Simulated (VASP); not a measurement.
# Y2Ti2S2O5: the band gap up a ladder of functionals, part 2 of 2

Wanted: bands and gap of Y2Ti2S2O5 from one functional after another. The start is a computed cell from the Materials Project.

VASP 6.6.1, plane waves and PAW; the level of theory is named at each step.

So far, least gap on mesh and path (eV): step 2 (bands, level LDA, k 4×4×4) 0.659; step 3 (bands, level r2SCAN, k 4×4×4) 1.19; step 4 (bands, level TB-mBJ, k 4×4×4) 1.67; step 5 (bands, level SCAN, k 4×4×4) 1.20.

**7. Bands with HSE06, k 4×4×4**

This step: HSE06; plane waves and PAW (Y_sv, Ti_sv, S, O) (VASP 6.6.1).

HSE06 mixes in a quarter of exact exchange at short range, at far higher cost; in semiconductors this cures much of the gap error, while metals seldom gain.

INCAR

```
SYSTEM = Y2Ti2S2O5
PREC = Accurate
ENCUT = 520
EDIFF = 1E-06
NELM = 100
ISMEAR = 0
SIGMA = 0.02
LREAL = .FALSE.
ALGO = Normal
LHFCALC = .TRUE.
AEXX = 0.25
GGA = PE
HFSCREEN = 0.2
LASPH = .TRUE.
NBANDS = 55
PRECFOCK = Fast
LORBIT = 11
LWAVE = .FALSE.
LCHARG = .FALSE.
KPAR = 8
```

POSCAR

```
Y2Ti2S2O5
1.0
    0.0000000000     -3.7960040000      0.0000000000
   -3.7960040000      0.0000000000      0.0000000000
    1.8980020000     -1.8980020000    -11.5453300000
Y Ti S O
2 2 2 5
Direct
    0.6666980000      0.3333020000      0.6666040000
    0.3333020000      0.6666980000      0.3333960000
    0.9214930000      0.0785070000      0.1570140000
    0.0785070000      0.9214930000      0.8429860000
    0.7947520000      0.2052480000      0.4104960000
    0.2052480000      0.7947520000      0.5895040000
    0.0000000000      0.0000000000      0.0000000000
    0.9008050000      0.5991950000      0.1983900000
    0.5991950000      0.9008050000      0.8016100000
    0.4008050000      0.0991950000      0.1983900000
    0.0991950000      0.4008050000      0.8016100000
```

KPOINTS

```
Automatic mesh
0
Gamma
4 4 4
0 0 0
```

KPOINTS_OPT

```
Line mode
6
Line-mode
Reciprocal
  0.00000000   0.00000000   0.00000000 GAMMA
 -0.50000000  -0.50000000   0.00000000 X

 -0.50000000  -0.50000000   0.00000000 X
 -0.48648704  -0.51351296   0.01351296 Y

 -0.48648704  -0.51351296   0.01351296 Y
  0.00000000  -0.51351296   0.25675648 S

  0.00000000  -0.51351296   0.25675648 S
  0.00000000   0.00000000   0.00000000 GAMMA

  0.00000000   0.00000000   0.00000000 GAMMA
  0.00000000   0.00000000  -0.50000000 Z

  0.00000000   0.00000000  -0.50000000 Z
  0.00000000  -0.48648704  -0.25675648 S1

  0.00000000  -0.48648704  -0.25675648 S1
  0.00000000  -0.50000000   0.00000000 N

  0.00000000  -0.50000000   0.00000000 N
 -0.50000000  -0.50000000  -0.25000000 P

 -0.50000000  -0.50000000  -0.25000000 P
 -0.48648704  -0.48648704  -0.50000000 Y1

 -0.48648704  -0.48648704  -0.50000000 Y1
  0.00000000   0.00000000  -0.50000000 Z

 -0.50000000  -0.50000000   0.00000000 X
 -0.50000000  -0.50000000  -0.25000000 P
```

The projector-augmented-wave data sets are Y_sv, Ti_sv, S and O (PBE family, release 64).

The run starts from files that an earlier step left in the folder.

Run with:

```bash
mpirun -np 8 vasp_std
```

The job ended after 1.5 h (8 MPI ranks of Intel Xeon 6975P-C (Granite Rapids), shared host).

The run was cut off at its time limit.

More ranks or a longer limit would be the way on.

**8. Bands with LDA + SOC**

This step: LDA, spin-orbit coupling; plane waves and PAW (Y_sv, Ti_sv, S, O) (VASP 6.6.1).

Spin-orbit coupling needs spinors and the noncollinear program, where each band holds one electron.

INCAR

```
SYSTEM = Y2Ti2S2O5
PREC = Accurate
ENCUT = 520
EDIFF = 1E-06
NELM = 100
ISMEAR = 0
SIGMA = 0.02
LREAL = .FALSE.
ALGO = Normal
GGA = CA
LNONCOLLINEAR = .TRUE.
MAGMOM = 0 0 0 0 0 0 0 0 0 0 0 0 0 0 0 0 0 0 0 0 0 0 0 0 0 0 0 0 0 0 0 0 0
NBANDS = 110
GGA_COMPAT = .FALSE.
LASPH = .TRUE.
LSORBIT = .TRUE.
LMAXMIX = 4
LORBIT = 11
LWAVE = .FALSE.
LCHARG = .FALSE.
KPAR = 8
```

POSCAR is that of step 7.

KPOINTS

```
Automatic mesh
0
Gamma
5 5 5
0 0 0
```

KPOINTS_OPT, as its differences from that of step 7:

```diff
@@ -1,3 +1,3 @@
 Line mode
-6
+12
 Line-mode
```

Run with:

```bash
mpirun -np 8 vasp_ncl
```

Run time: 9.3 min. Hardware: 8 MPI ranks; peak memory 9 GiB; 69 min of CPU time.

The electronic bands at the labelled points (eV, zero at the valence-band top; v1 is the highest filled band, c1 the lowest empty one):

| point | v4 | v3 | v2 | v1 | c1 | c2 | c3 | c4 |
| --- | --- | --- | --- | --- | --- | --- | --- | --- |
| Γ | -0.08 | -0.08 | 0.00 | 0.00 | 0.62 | 0.62 | 0.64 | 0.64 |
| 0.45 of the way | -0.73 | -0.73 | -0.62 | -0.62 | 1.21 | 1.21 | 1.42 | 1.42 |
| X | -1.29 | -1.29 | -1.26 | -1.26 | 1.56 | 1.56 | 1.57 | 1.57 |
| 0.45 of the way | -1.28 | -1.28 | -1.26 | -1.26 | 1.56 | 1.56 | 1.57 | 1.57 |
| Y | -1.28 | -1.28 | -1.27 | -1.27 | 1.55 | 1.55 | 1.57 | 1.57 |
| 0.45 of the way | -1.29 | -1.29 | -1.23 | -1.23 | 1.35 | 1.35 | 1.52 | 1.52 |
| S | -0.96 | -0.96 | -0.91 | -0.91 | 1.53 | 1.53 | 1.93 | 1.93 |
| 0.55 of the way | -0.67 | -0.67 | -0.30 | -0.30 | 1.29 | 1.29 | 1.35 | 1.35 |
| Γ | -0.08 | -0.08 | 0.00 | 0.00 | 0.62 | 0.62 | 0.64 | 0.64 |
| 0.45 of the way | -0.08 | -0.08 | 0.00 | 0.00 | 0.62 | 0.62 | 0.64 | 0.64 |
| Z | -0.08 | -0.08 | 0.00 | 0.00 | 0.62 | 0.62 | 0.64 | 0.64 |
| 0.45 of the way | -0.63 | -0.63 | -0.36 | -0.36 | 1.28 | 1.28 | 1.30 | 1.30 |
| S1 | -0.96 | -0.96 | -0.91 | -0.91 | 1.53 | 1.53 | 1.93 | 1.93 |
| 0.55 of the way | -0.99 | -0.99 | -0.87 | -0.87 | 1.53 | 1.53 | 1.93 | 1.93 |
| N | -1.01 | -1.01 | -0.85 | -0.85 | 1.53 | 1.53 | 1.93 | 1.93 |
| 0.45 of the way | -1.22 | -1.22 | -1.11 | -1.11 | 1.38 | 1.38 | 1.51 | 1.51 |
| P | -1.27 | -1.27 | -1.27 | -1.27 | 1.56 | 1.56 | 1.57 | 1.57 |
| 0.45 of the way | -1.28 | -1.28 | -1.27 | -1.27 | 1.56 | 1.56 | 1.57 | 1.57 |
| Y1 | -1.28 | -1.28 | -1.27 | -1.27 | 1.55 | 1.55 | 1.57 | 1.57 |
| 0.45 of the way | -0.96 | -0.96 | -0.83 | -0.83 | 1.23 | 1.23 | 1.38 | 1.38 |
| Z | -0.08 | -0.08 | 0.00 | 0.00 | 0.62 | 0.62 | 0.64 | 0.64 |
| jump to X | -1.29 | -1.29 | -1.26 | -1.26 | 1.56 | 1.56 | 1.57 | 1.57 |
| 0.45 of the way | -1.28 | -1.28 | -1.26 | -1.26 | 1.56 | 1.56 | 1.57 | 1.57 |
| P | -1.27 | -1.27 | -1.27 | -1.27 | 1.56 | 1.56 | 1.57 | 1.57 |

Of the projections kept (Y, Ti, S, O), the largest for each band there; the rest of the weight can lie on other orbitals:

| point | v4 | v3 | v2 | v1 | c1 | c2 | c3 | c4 |
| --- | --- | --- | --- | --- | --- | --- | --- | --- |
| Γ | S 0.77 | S 0.77 | S 0.78 | S 0.78 | Ti 0.97 | Ti 0.97 | Ti 0.97 | Ti 0.97 |
| X | S 0.64 | S 0.64 | S 0.62 | S 0.62 | Ti 0.88 | Ti 0.88 | Ti 0.88 | Ti 0.88 |
| Y | S 0.63 | S 0.63 | S 0.62 | S 0.62 | Ti 0.88 | Ti 0.88 | Ti 0.88 | Ti 0.88 |
| S | S 0.60 | S 0.60 | S 0.57 | S 0.57 | Ti 0.84 | Ti 0.84 | Ti 0.87 | Ti 0.87 |
| Γ | S 0.77 | S 0.77 | S 0.78 | S 0.78 | Ti 0.97 | Ti 0.97 | Ti 0.97 | Ti 0.97 |
| Z | S 0.78 | S 0.78 | S 0.78 | S 0.78 | Ti 0.97 | Ti 0.97 | Ti 0.97 | Ti 0.97 |

The gap is 0.62 eV, direct at Γ. Against LDA that is -0.04 eV, on another mesh; this run took 4.7 times the core time.

**9. The ladder as a table**

This step: ladder of functionals on one cell; plane waves and PAW (VASP 6.6.1).

No new run; the numbers come from the runs before.

A gap of 0 means none; cost is the wall time of each run, as given at its step, times its ranks, without the set-up around it. Results by level, by row:

| level | gap (eV) | least direct gap (eV) | pressure (GPa) | cost (core minutes) |
| --- | --- | --- | --- | --- |
| LDA | 0.659 | 0.659 | -8.78 | 15.7 |
| r2SCAN | 1.193 | 1.194 | -2.72 | 43.1 |
| TB-mBJ | 1.667 | 1.667 | - | 32.9 |
| SCAN | 1.199 | 1.199 | -3.39 | 48.8 |
| LDA + SOC | 0.62 | 0.62 | -8.8 | 74 |

**10. Results**

| Item | Value |
| --- | --- |
| gap, LDA | 0.659 eV |
| gap, r2SCAN | 1.19 eV |
| gap, TB-mBJ | 1.67 eV |
| gap, SCAN | 1.20 eV |
| gap, LDA + SOC | 0.620 eV |

**Reading.** For Y2Ti2S2O5, without spin-orbit coupling, the functional decides between a gap of 0.659 eV (LDA) and 1.67 eV (TB-mBJ), while across these levels the cost spans a factor of 3.1. Spin-orbit coupling changes the LDA gap by -0.04 eV (the two runs use different meshes). All levels use one geometry, and one mesh but for spin-orbit runs, kept coarse to afford the hybrids, so no gap here is fully converged. Costs come from a shared host. Not obtained: HSE06, because the run hit its time limit. These are single-particle gaps of a static lattice, without excitons or temperature.

[Lines on the potential files, build, host, timing and source positions are cut from VASP's logs without a mark.]

[Logs are printed without paths, hosts, clocks, repeated set-up lines and the standing remarks that a program may print on its own settings, such as how far it seeks lower states.]

[Hosts, paths, dates, database ids (printed as entryN), source tags and the programs' standing remarks are cut or masked in the printed files.]

[A measured line is paired with the nearest computed mode of its activity, which favours agreement.]

[In band tables of VASP the shares of atoms and orbitals are scaled to a sum of 1 inside the atoms' spheres.]
